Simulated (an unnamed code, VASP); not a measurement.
# AlAs in two plane-wave programs

One calculation is typed for both programs; each brings its own data sets. How far apart do they land? The cell is taken from a series of runs on this material, whose earlier steps may have relaxed, scaled, displaced or heated it; both programs get it as it stands.

Calculated with the unnamed code; plane waves, with VASP 6.6.1 beside it; PBE.

## (1) The structure

The structure is orthorhombic, space group Imm2 (No. 44). The conventional cell has a = 4.049 Å, b = 4.172 Å, c = 5.647 Å, α = 90.00°, β = 90.00°, γ = 90.00°. Al has 4 As at 2.48 to 2.51 Å nearest. Nearest to As lie 4 Al at 2.48 to 2.51 Å. Farther neighbours are not listed.

## (2) VASP: zone-centre phonons, PBE

Second derivatives magnify differences that forces hide, and they need a tight electronic threshold.

Lines of VASP's logs that name or quote its potential files are left out.

INCAR

```
SYSTEM = AlAs
PREC = Accurate
ENCUT = 500
EDIFF = 1E-08
NELM = 120
ISMEAR = 0
SIGMA = 0.01
LREAL = .FALSE.
ALGO = Normal
GGA = PE
NBANDS = 10
LORBIT = 11
LWAVE = .FALSE.
LCHARG = .FALSE.
ISIF = 2
IBRION = 8
LASPH = .TRUE.
GGA_COMPAT = .FALSE.
EFERMI = MIDGAP
KPAR = 2
```

POSCAR

```
AlAs
1.0
    0.0435756061      2.9063642535      2.8233755409
    2.9063642535      0.0435756061      2.8233755409
    2.9499398595      2.9499398595     -0.0000000001
Al As
1 1
Direct
    0.9979003599      0.9979003599      0.0020996401
    0.7520996401      0.7520996401      0.7479003599
```

KPOINTS

```
Automatic mesh
0
Gamma
12 12 12
0 0 0
```

Potentials, in the order of the species: Al and As (PBE family, release 64).

Run with:

```bash
mpirun -np 2 vasp_std
```

Numbers of over 12 decimals in the logs are rounded to 6 here.

The log of the run:

```text
[banner, memory and clock lines left out]
running    2 mpi-ranks, on    1 nodes
 distrk:  each k-point on    1 cores,    2 groups
 distr:  one band on    1 cores,    1 groups

 POSCAR found type information on POSCAR AlAs
 POSCAR found :  2 types and       2 ions
 LDA part: xc-table for (Slater+PW92), standard interpolation
 POSCAR, INCAR and KPOINTS ok, starting setup
 FFT: planning ... GRIDC
 FFT: planning ... GRID_SOFT
 FFT: planning ... GRID
 WAVECAR not read
 entering main loop
       N       E                     dE             d eps       ncg     rms          rms(c)
DAV:   1     0.133664018395E+02    0.13366E+02   -0.28905E+03  5648   0.575E+02
DAV:   2    -0.866454060619E+01   -0.22031E+02   -0.21137E+02  7284   0.871E+01
DAV:   3    -0.958342374544E+01   -0.91888E+00   -0.91730E+00  7006   0.186E+01
DAV:   4    -0.959040534534E+01   -0.69816E-02   -0.69809E-02  6684   0.188E+00
DAV:   5    -0.959052433814E+01   -0.11899E-03   -0.11899E-03  6688   0.237E-01    0.308E+00
DAV:   6    -0.940570445489E+01    0.18482E+00   -0.36625E-01  5944   0.231E+00    0.178E+00
DAV:   7    -0.937643953883E+01    0.29265E-01   -0.16336E-01  6532   0.169E+00    0.666E-01
DAV:   8    -0.937702240599E+01   -0.58287E-03   -0.11475E-02  6024   0.530E-01    0.111E-01
DAV:   9    -0.937714043159E+01   -0.11803E-03   -0.44422E-04  6652   0.128E-01    0.645E-02
DAV:  10    -0.937728813554E+01   -0.14770E-03   -0.21979E-04  6160   0.847E-02    0.892E-03
DAV:  11    -0.937729021081E+01   -0.20753E-05   -0.23659E-05  6966   0.210E-02    0.653E-03
DAV:  12    -0.937729036640E+01   -0.15558E-06   -0.18228E-06  6196   0.771E-03    0.232E-03
DAV:  13    -0.937729055819E+01   -0.19179E-06   -0.27134E-07  6408   0.278E-03    0.144E-03
DAV:  14    -0.937729057508E+01   -0.16893E-07   -0.17848E-08  6312   0.774E-04    0.503E-04
DAV:  15    -0.937729057776E+01   -0.26849E-08   -0.14868E-09  3232   0.235E-04
   1 F= -.93772906E+01 E0= -.93772906E+01  d E =0.000000E+00
 Linear response reoptimize wavefunctions to high precision
DAV:   1    -0.937729058150E+01   -0.37364E-08   -0.37318E-10  5118   0.120E-04
DAV:   2    -0.937729058149E+01    0.15575E-10   -0.22144E-11  3040   0.320E-05
 Linear response DOF=           4
 Linear response progress:
  Degree of freedom:   1/  4
       N       E                     dE             d eps       ncg     rms          rms(c)
RMM:   1    -0.712313122041E-02   -0.71231E-02    0.13228E-03 43361   0.542E-01
RMM:   2    -0.594304853158E-02    0.11801E-02   -0.52470E-04 26885   0.141E-01    0.449E-02
RMM:   3    -0.587328180080E-02    0.69767E-04   -0.20226E-05 28691   0.313E-02    0.285E-02
RMM:   4    -0.580803616966E-02    0.65246E-04   -0.16997E-05 27291   0.304E-02    0.208E-03
RMM:   5    -0.579825654650E-02    0.97796E-05   -0.51242E-07 29652   0.385E-03    0.102E-03
RMM:   6    -0.579274281268E-02    0.55137E-05   -0.89391E-08 28923   0.168E-03    0.362E-04
RMM:   7    -0.579214266507E-02    0.60015E-06   -0.12154E-08 29639   0.533E-04    0.109E-04
RMM:   8    -0.579206800809E-02    0.74657E-07    0.74177E-09 29904   0.162E-04    0.298E-05
RMM:   9    -0.579205644408E-02    0.11564E-07    0.16660E-08 30347   0.491E-05    0.647E-06
RMM:  10    -0.579204231741E-02    0.14127E-07    0.21897E-09 30794   0.142E-05    0.180E-06
RMM:  11    -0.579204610383E-02   -0.37864E-08   -0.18452E-09 32344   0.504E-06    0.102E-06
 first order change of Fermi-energy   0.61946E-05
 force on displaced ion       1 direction 1 :  -8.472   0.258   0.000
 Linear response progress:
  Degree of freedom:   2/  4
       N       E                     dE             d eps       ncg     rms          rms(c)
RMM:   1    -0.686989074012E-02   -0.68699E-02    0.14357E-03 13400   0.530E-01
RMM:   2    -0.584914768859E-02    0.10207E-02   -0.49617E-04  8684   0.139E-01    0.444E-02
RMM:   3    -0.576885427697E-02    0.80293E-04   -0.18392E-05  9156   0.314E-02    0.283E-02
RMM:   4    -0.568698857340E-02    0.81866E-04   -0.17631E-05  8788   0.312E-02    0.204E-03
RMM:   5    -0.567762578503E-02    0.93628E-05   -0.47592E-07  9459   0.383E-03    0.106E-03
RMM:   6    -0.567251151604E-02    0.51143E-05   -0.90417E-08  9257   0.158E-03    0.409E-04
RMM:   7    -0.567155558520E-02    0.95593E-06   -0.10970E-08  9416   0.571E-04    0.141E-04
RMM:   8    -0.567152974324E-02    0.25842E-07   -0.82058E-10  9383   0.217E-04    0.279E-05
RMM:   9    -0.567149992437E-02    0.29819E-07    0.21180E-10  9715   0.557E-05    0.799E-06
RMM:  10    -0.567149378684E-02    0.61375E-08   -0.69635E-10  9778   0.187E-05    0.163E-06
 first order change of Fermi-energy   0.54150E+00
 force on displaced ion       1 direction 3 :  -0.000  -0.000  -8.395
 Linear response progress:
  Degree of freedom:   3/  4
       N       E                     dE             d eps       ncg     rms          rms(c)
RMM:   1    -0.447458032287E-01   -0.44746E-01    0.88273E-02 40487   0.117E+00
RMM:   2    -0.448227271797E-01   -0.76924E-04   -0.86586E-04 27797   0.195E-01    0.833E-02
RMM:   3    -0.450164860203E-01   -0.19376E-03   -0.58321E-05 28779   0.407E-02    0.484E-02
RMM:   4    -0.454567338373E-01   -0.44025E-03   -0.50858E-05 28236   0.381E-02    0.606E-03
RMM:   5    -0.454530344020E-01    0.36994E-05   -0.16449E-06 29698   0.760E-03    0.219E-03
RMM:   6    -0.454457160433E-01    0.73184E-05   -0.28088E-08 30669   0.110E-03    0.126E-03
RMM:   7    -0.454421031959E-01    0.36128E-05   -0.24542E-08 29285   0.903E-04    0.829E-05
RMM:   8    -0.454422682732E-01   -0.16508E-06   -0.12902E-09 30722   0.177E-04    0.596E-05
RMM:   9    -0.454424582182E-01   -0.18995E-06    0.77712E-09 30143   0.780E-05    0.914E-06
RMM:  10    -0.454424795620E-01   -0.21344E-07    0.20680E-09 32178   0.139E-05    0.531E-06
RMM:  11    -0.454424898536E-01   -0.10292E-07    0.38224E-10 30770   0.739E-06    0.108E-06
RMM:  12    -0.454424925794E-01   -0.27257E-08   -0.13310E-09 27078   0.457E-06    0.554E-07
 first order change of Fermi-energy   0.60007E-04
 force on displaced ion       2 direction 1 :  -8.472   0.257   0.000
 Linear response progress:
  Degree of freedom:   4/  4
       N       E                     dE             d eps       ncg     rms          rms(c)
RMM:   1    -0.445949481706E-01   -0.44595E-01    0.85677E-02 12763   0.116E+00
RMM:   2    -0.447016514579E-01   -0.10670E-03   -0.83203E-04  8930   0.191E-01    0.808E-02
RMM:   3    -0.448840477825E-01   -0.18240E-03   -0.51733E-05  9225   0.391E-02    0.472E-02
RMM:   4    -0.453039518132E-01   -0.41990E-03   -0.44978E-05  9062   0.366E-02    0.580E-03
RMM:   5    -0.453008318834E-01    0.31199E-05   -0.15551E-06  9484   0.701E-03    0.211E-03
RMM:   6    -0.452930795017E-01    0.77524E-05   -0.42415E-08  9756   0.107E-03    0.114E-03
RMM:   7    -0.452903320370E-01    0.27475E-05   -0.13375E-08  9375   0.838E-04    0.138E-04
RMM:   8    -0.452902343697E-01    0.97667E-07   -0.26574E-09  9708   0.227E-04    0.523E-05
RMM:   9    -0.452902303343E-01    0.40354E-08   -0.13559E-09  9795   0.600E-05    0.299E-05
 first order change of Fermi-energy  -0.54094E+00
 force on displaced ion       2 direction 3 :  -0.000  -0.000  -8.393
 Linear response finished
```

From OUTCAR (step 2):

```text
ion  position               nearest neighbor table
   1  0.998  0.998  0.002-   2 2.48   2 2.48   2 2.51   2 2.51
   2  0.752  0.752  0.748-   1 2.48   1 2.48   1 2.51   1 2.51

  LATTYP: Found a body centered orthorhombic cell.
 ALAT       =     4.0485945314
 B/A-ratio  =     1.0304427685
 C/A-ratio  =     1.3947435433

 Subroutine GETGRP returns: Found  4 space group operations
 (whereof  4 operations were pure point group operations)

The static configuration has the point symmetry C_2v.

 Found    280 irreducible k-points:

   k-points           NKPTS =    280   k-points in BZ     NKDIM =    280   number of bands    NBANDS=     10

   dimension x,y,z NGX =    30 NGY =   30 NGZ =   30
   dimension x,y,z NGXF=    60 NGYF=   60 NGZF=   60

   ENCUT  =  500.0 eV  36.75 Ry    6.06 a.u.   7.39  7.39  7.61*2*pi/ulx,y,z

   NELECT =       8.0000    total number of electrons

 k-points in reciprocal lattice and weights: Automatic mesh
   0.00000000  0.00000000  0.00000000       0.001
   0.08333333 -0.00000000  0.00000000       0.002
   0.16666667 -0.00000000 -0.00000000       0.002
   0.25000000  0.00000000 -0.00000000       0.002
   0.33333333 -0.00000000 -0.00000000       0.002
   0.41666667 -0.00000000 -0.00000000       0.002
   0.50000000  0.00000000 -0.00000000       0.001
   0.08333333  0.08333333  0.00000000       0.001
   0.16666667  0.08333333  0.00000000       0.002
[...]
0.25000000  0.25000000  0.50000000       0.001
  -0.25000000  0.25000000  0.50000000       0.001

 average (electrostatic) potential at core
       1 -76.6805       2 -50.0090

  Total       -0.3897349     -0.3897349      0.0447330     -0.4386291      0.0000000      0.0000000
  in kB      -13.0941950    -13.0941950      1.5029248    -14.7369276      0.0000000      0.0000000
  external PRESSURE =      -8.2284884 kB  Pullay stress =       0.0000000 kB

  energy-cutoff  :      500.00
  volume of cell :       47.69
      direct lattice vectors                 reciprocal lattice vectors
     0.043575606  2.906364254  2.823375541    -0.174654877  0.174654877  0.177092984
     2.906364254  0.043575606  2.823375541     0.174654877 -0.174654877  0.177092984
     2.949939860  2.949939860 -0.000000000     0.169494981  0.169494981 -0.177092984

 POSITION                                       TOTAL-FORCE (eV/Angst)
 -----------------------------------------------------------------------------------
      2.94994      2.94994      5.63489        -0.000000     -0.000000     -0.002172
      4.42491      4.42491      4.24692         0.000000      0.000000      0.002172
 -----------------------------------------------------------------------------------
    total drift:                                0.000000      0.000000      0.000013

 Eigenvectors and eigenvalues of the dynamical matrix
 ----------------------------------------------------

   1 f  =   10.370693 THz    65.160989 2PiTHz  345.929098 cm-1    42.889723 meV
             X         Y         Z           dx          dy          dz
      2.949940  2.949940  5.634895     0.606324   -0.606324    0.000000
      4.424910  4.424910  4.246919    -0.363829    0.363829   -0.000000

   2 f  =   10.169567 THz    63.897274 2PiTHz  339.220240 cm-1    42.057931 meV
             X         Y         Z           dx          dy          dz
      2.949940  2.949940  5.634895     0.000000    0.000000    0.857475
      4.424910  4.424910  4.246919    -0.000000   -0.000000   -0.514526

   3 f  =   10.059977 THz    63.208702 2PiTHz  335.564722 cm-1    41.604704 meV
             X         Y         Z           dx          dy          dz
      2.949940  2.949940  5.634895     0.606310    0.606310   -0.000000
      4.424910  4.424910  4.246919    -0.363851   -0.363851    0.000000

   4 f/i=    0.000044 THz     0.000277 2PiTHz    0.001471 cm-1     0.000182 meV
             X         Y         Z           dx          dy          dz
      2.949940  2.949940  5.634895     0.363851    0.363851   -0.000000
      4.424910  4.424910  4.246919     0.606311    0.606310   -0.000000

   5 f/i=    0.000332 THz     0.002085 2PiTHz    0.011070 cm-1     0.001373 meV
             X         Y         Z           dx          dy          dz
      2.949940  2.949940  5.634895     0.363829   -0.363829    0.000000
      4.424910  4.424910  4.246919     0.606324   -0.606324    0.000000

   6 f/i=    0.000402 THz     0.002527 2PiTHz    0.013418 cm-1     0.001664 meV
             X         Y         Z           dx          dy          dz
      2.949940  2.949940  5.634895     0.000000   -0.000000   -0.514526
      4.424910  4.424910  4.246919     0.000000   -0.000000   -0.857475

 ELASTIC MODULI CONTR FROM IONIC RELAXATION (kBar)
 Direction    XX          YY          ZZ          XY          YZ          ZX
 --------------------------------------------------------------------------------
 XX          -1.0794     -1.0794     -1.9265     13.6011      0.0000     -0.0000
 YY          -1.0794     -1.0794     -1.9265     13.6011     -0.0000      0.0000
 ZZ          -1.9265     -1.9265     -3.4384     24.2752      0.0000      0.0000
 XY          13.6011     13.6011     24.2752   -171.3839      0.0000      0.0000
 YZ           0.0000     -0.0000      0.0000      0.0000   -166.3789     29.4049
 ZX          -0.0000      0.0000      0.0000      0.0000     29.4049   -158.3565
 --------------------------------------------------------------------------------
```

Energies printed during the response cycles are not total energies of the cell.

## (3) the unnamed code: zone-centre phonons, PBE

The unnamed code runs on its PAW soft_1 files.

The same cell, functional and mesh now go to the unnamed code, which takes its cutoff from its data sets.

input.yaml

```yaml
crystal:
  lattice:
    - [0.0435756061, 2.9063642535, 2.8233755409]
    - [2.9063642535, 0.0435756061, 2.8233755409]
    - [2.9499398595, 2.9499398595, -1.0e-10]
  atoms:
    - { symbol: Al, position: [-0.0020996401, -0.0020996401, 0.0020996401] }
    - { symbol: As, position: [0.7520996401, 0.7520996401, 0.7479003599] }
kpoints:
  mp_grid: { grid: [12, 12, 12] }
hamiltonian:
  xc: pbe
  pseudopotentials: { kind: paw, paw: { folder: soft_1 } }
scf:
  occupations: { method: fixed }
output:
  eigenvalues: true
phonons:
  method: dfpt
```

Run with:

```bash
dft run input.yaml --threads 4 --pin off --max-ram 10240MiB --backend cpu --events-out ev --progress --plain --runs-dir out
```

The log of the run:

```text
zone centre: on kpoints.mp_grid the ground state, and the responses unless they are solved on pairs of k-points, stand on 476 of the mesh's 1728 k-points, reduced under 2 symmetry operations, with k and −k counted as one. Each operation leaves every solved displacement unchanged or reverses it
Engine: dft, aarch64-unknown-linux-gnu
Pseudopotentials: kind: paw
Pseudopotential: Al, paw, valence charge 3, recommended cutoff 420 eV (normal), soft_1/Al.paw
Pseudopotential: As, paw, valence charge 15, recommended cutoff 420 eV (normal), soft_1/As.paw
Functional definition: PBE
  parameter kappa = 0.804
  parameter beta = 0.066725
  exchange = pbe_x(kappa = kappa, mu = beta*pi^2/3)
  correlation = pbe_c(beta = beta)
Crystal: 2 atoms, lattice volume = 47.687 Å³
Basis set: ecut = 420 eV, 925 PW (Γ), exchange–correlation on 60×60×60 points (8 copies of the dense FFT grid, shifted against one another)
Bands: 13, of which v1, the nominal top of the filled ones, is band 9 counted from 1 (8 counted from 0)
Symmetry: 4 space group operations
k-points: 476 of 1728 (irreducible under 2 space group operations, time reversal used)
Non-local potential: Al, projectors of the file, l = 0: 2, l = 1: 2, l = 2: 1
Non-local potential: As, projectors of the file, l = 0: 2, l = 1: 2, l = 2: 3, l = 3: 1
PAW form: soft (Blöchl's): semilocal exchange-correlation on the pseudo side does not see the compensation charge
PAW one-centre angular grid: Al, 110 points (default); XC on 64 Gauss nodes
PAW one-centre angular grid: As, 590 points (default); XC on 64 Gauss nodes
Initial density: superposition of atomic densities (chi_scale 0.1, normalization cell, long waves kept (reshape's long-wave potential 0.00 eV rms))
Initial wavefunctions: pseudopotential atomic-orbital guess
Functional: x = pbe(κ = 0.804, μ = 0.219515), c = pbe(β = 0.066725)
SCF iter   1: F=—  HF=-5394.728510 eV  |F-HF|=—  |Δ(HF+E_count)|=         —  Δρ=3.45e-2  dr2=6.50e-1  ethr=3.10e-3  ⟨swp⟩=4.6  Hψ=31801  notcnv=0  defer=843
preconditioner: auto → none  [insulator: Δε(μ)=1.670 eV  Ē_g=9.824 eV  n_scr=14 (ndim 8)  ℏωp=15.2 eV  f_vac=0.000  ε∞_Penn≈3.4]
SCF iter   2: F=—  HF=-5394.621142 eV  |F-HF|=—  |Δ(HF+E_count)|=   1.07e-1  Δρ=1.60e-2  dr2=9.08e-2  ethr=3.10e-3  ⟨swp⟩=2.1  Hψ=11146  notcnv=0  defer=884
SCF iter   3: F=—  HF=-5394.613960 eV  |F-HF|=—  |Δ(HF+E_count)|=   7.18e-3  Δρ=4.28e-3  dr2=1.03e-2  ethr=5.04e-4  ⟨swp⟩=3.0  Hψ=11470  notcnv=0  defer=906
SCF iter   4: F=—  HF=-5394.611282 eV  |F-HF|=—  |Δ(HF+E_count)|=   2.68e-3  Δρ=7.60e-4  dr2=1.45e-4  ethr=5.71e-5  ⟨swp⟩=2.0  Hψ=11423  notcnv=0  defer=951
SCF iter   5: F=—  HF=-5394.611329 eV  |F-HF|=—  |Δ(HF+E_count)|=   4.66e-5  Δρ=2.01e-4  dr2=7.77e-6  ethr=8.08e-7  ⟨swp⟩=2.4  Hψ=8673  notcnv=0  defer=952
SCF iter   6: F=—  HF=-5394.611336 eV  |F-HF|=—  |Δ(HF+E_count)|=   7.00e-6  Δρ=2.17e-5  dr2=1.19e-7  ethr=4.32e-8  ⟨swp⟩=2.0  Hψ=7687  notcnv=0
SCF iter   7: F=—  HF=-5394.611336 eV  |F-HF|=—  |Δ(HF+E_count)|=   8.49e-8  Δρ=1.94e-6  dr2=2.15e-9  ethr=6.63e-10  ⟨swp⟩=2.0  Hψ=10472  notcnv=0
SCF iter   8: F=—  HF=-5394.611336 eV  |F-HF|=—  |Δ(HF+E_count)|=   1.88e-9  Δρ=5.72e-7  dr2=2.15e-10  ethr=1.00e-12  ⟨swp⟩=8.3  Hψ=38407  notcnv=0
SCF iter   9: F=-5394.611336 eV  HF=-5394.611336 eV  |F-HF|=1.82e-12  |Δ(HF+E_count)|=  2.55e-11  Δρ=1.01e-7  dr2=5.30e-12  ethr=1.00e-12  ⟨swp⟩=6.1  Hψ=27086  notcnv=0
SCF 1 converged in 9 iterations: F = -5394.611336 eV  dr2 = 5.30e-12
  greatest PAW one-centre occupation: 0.999 electrons in one spin orbital (limit 2), on the As atom at site 1 (counted from 0), in its partial waves of l = 2
DFPT response loops at Γ: preconditioner auto → none (the input reference at scf.mixing.eps_inf says where Resta's filter doesn't serve); β = 0.50; Broyden in place of MSR1
SCF converged after 9 iterations
Free energy (F): -5394.611336 eV
Harris-Foulkes:  -5394.611336 eV  (|F-HF|=1.82e-12)
Internal energy: -5394.611336 eV  (E = F + TS)
E sigma→0 (E₀):  -5394.611336 eV
Fermi energy:    5.667741 eV
--- Per-component energies (eV) ---
  E_band       = -279.538177
  E_kinetic    = 119.524549
  E_local      = -2418.667195  (includes V_loc(G=0)·N_el)
  E_nonlocal   = -383.317372
  E_hartree    = 1310.651682
  E_xc         = -107.679728
  E_vxc        = -102.376114  (∫ρ·V_xc dr)
  E_paw        = -2482.961822  (= ΣΔE_a)
  E_vpaw       = -116.005528  (= ΣTr[D̂ρ^β])
  E_aug_tail   = -0.000007  (compensation charges beyond the density's cutoff)
  E_ewald      = -1432.161443
  E_smearing   = -0.000000  (= −TS)
  E_closure    = -0.000000  (closes the sum)
  Σ components = -5394.611336   (vs F -5394.611336, Δ=0.00e0)
--- Band table (eV; the first three rows and the last of 476) ---
  k-point 0: bands = [... 5 lower, -6.0022, 5.4441, 5.6496, 5.6677, 7.2204, 9.6703, 9.8003, 9.9823]
  k-point 1: bands = [... 5 lower, -5.9398, 4.7106, 5.5425, 5.5727, 7.8226, 9.7735, 9.9106, 10.1029]
  k-point 2: bands = [... 5 lower, -5.7587, 3.4485, 5.3837, 5.3886, 8.2202, 10.0941, 10.3523, 10.5437]
  k-point 475: bands = [... 5 lower, -4.1487, 0.4555, 3.2568, 3.5719, 6.9741, 7.7674, 15.4342, 15.5628]
--- Phonons (Γ-DFPT): 4 representative perturbations + reference, on 476 of 1728 k-points (Σ response iterations 14) ---
  k mesh reduced under 2 symmetry operations, with k and −k counted as one. Each operation leaves every solved displacement unchanged or reverses it
  ASR residual: 5.124e-5 → 0.000e0 eV/Å²; symmetrization residual: 2.282e-6 eV/Å²
  ASR residual per site (eV/Å²): 5.39e-6 5.12e-5
  Γ frequencies (cm⁻¹): 0.00 0.00 0.00 334.15 337.87 344.52
  non-analytic LO–TO correction: not included (Born effective charges unavailable; polar crystals: no LO–TO splitting at Γ)
```

Run time: 33 s. Hardware: 4 threads of Arm Neoverse V2, shared host; peak memory 1.1 GiB.

In the SCF lines HF is the Harris–Foulkes energy and dr2 the Hartree energy of the density residual, in eV; the loop may stop once dr2 is under the threshold and the program's other checks hold. Hψ counts applications of the Hamiltonian.

## (4) Comparison

Known differences besides the potentials themselves: fixed occupations in the unnamed code, narrow Gaussian smearing in VASP; the data sets hold 18 valence electrons in the unnamed code (on its PAW soft_1 files) and 8 in VASP; the cutoff is 420 eV in the unnamed code and 500 eV in VASP. Total energies have different zeros and are not compared.

Compared:

```csv
quantity,unnamed code,VASP,difference
optical mode 1 (cm⁻¹),334.1,335.6,-0.42 %
optical mode 2 (cm⁻¹),337.9,339.2,-0.40 %
optical mode 3 (cm⁻¹),344.5,345.9,-0.41 %
```

Modes are paired by rising frequency, not by their patterns, so a pair may set unlike modes beside each other; they are those without the splitting of longitudinal modes.

## (5) Results

```yaml
r_m_s_difference_of_the_optical_zone_centre_modes_each_program_s_sorted_by_frequency_zone_centre_phonons_pbe: 1.4 cm⁻¹
```

**Reading.** The r.m.s. difference of the optical zone-centre modes, each program's sorted by frequency is 1.4 cm⁻¹ (zone-centre phonons, PBE). The data sets hold unlike numbers of valence electrons (18 in the unnamed code and 8 in VASP), so part of the differences may come from the potentials. How closely two codes agree says nothing of how well the functional describes the real material.

[Lines on the potential files, build, host, timing and source positions are cut from VASP's logs without a mark.]

[Logs are printed without paths, hosts, clocks, repeated set-up lines and the standing remarks that a program may print on its own settings, such as how far it seeks lower states.]

[Hosts, paths, dates, database ids (printed as entryN), source tags and the programs' standing remarks are cut or masked in the printed files.]

[VASP runs that did not converge can be left out without a line of their own.]
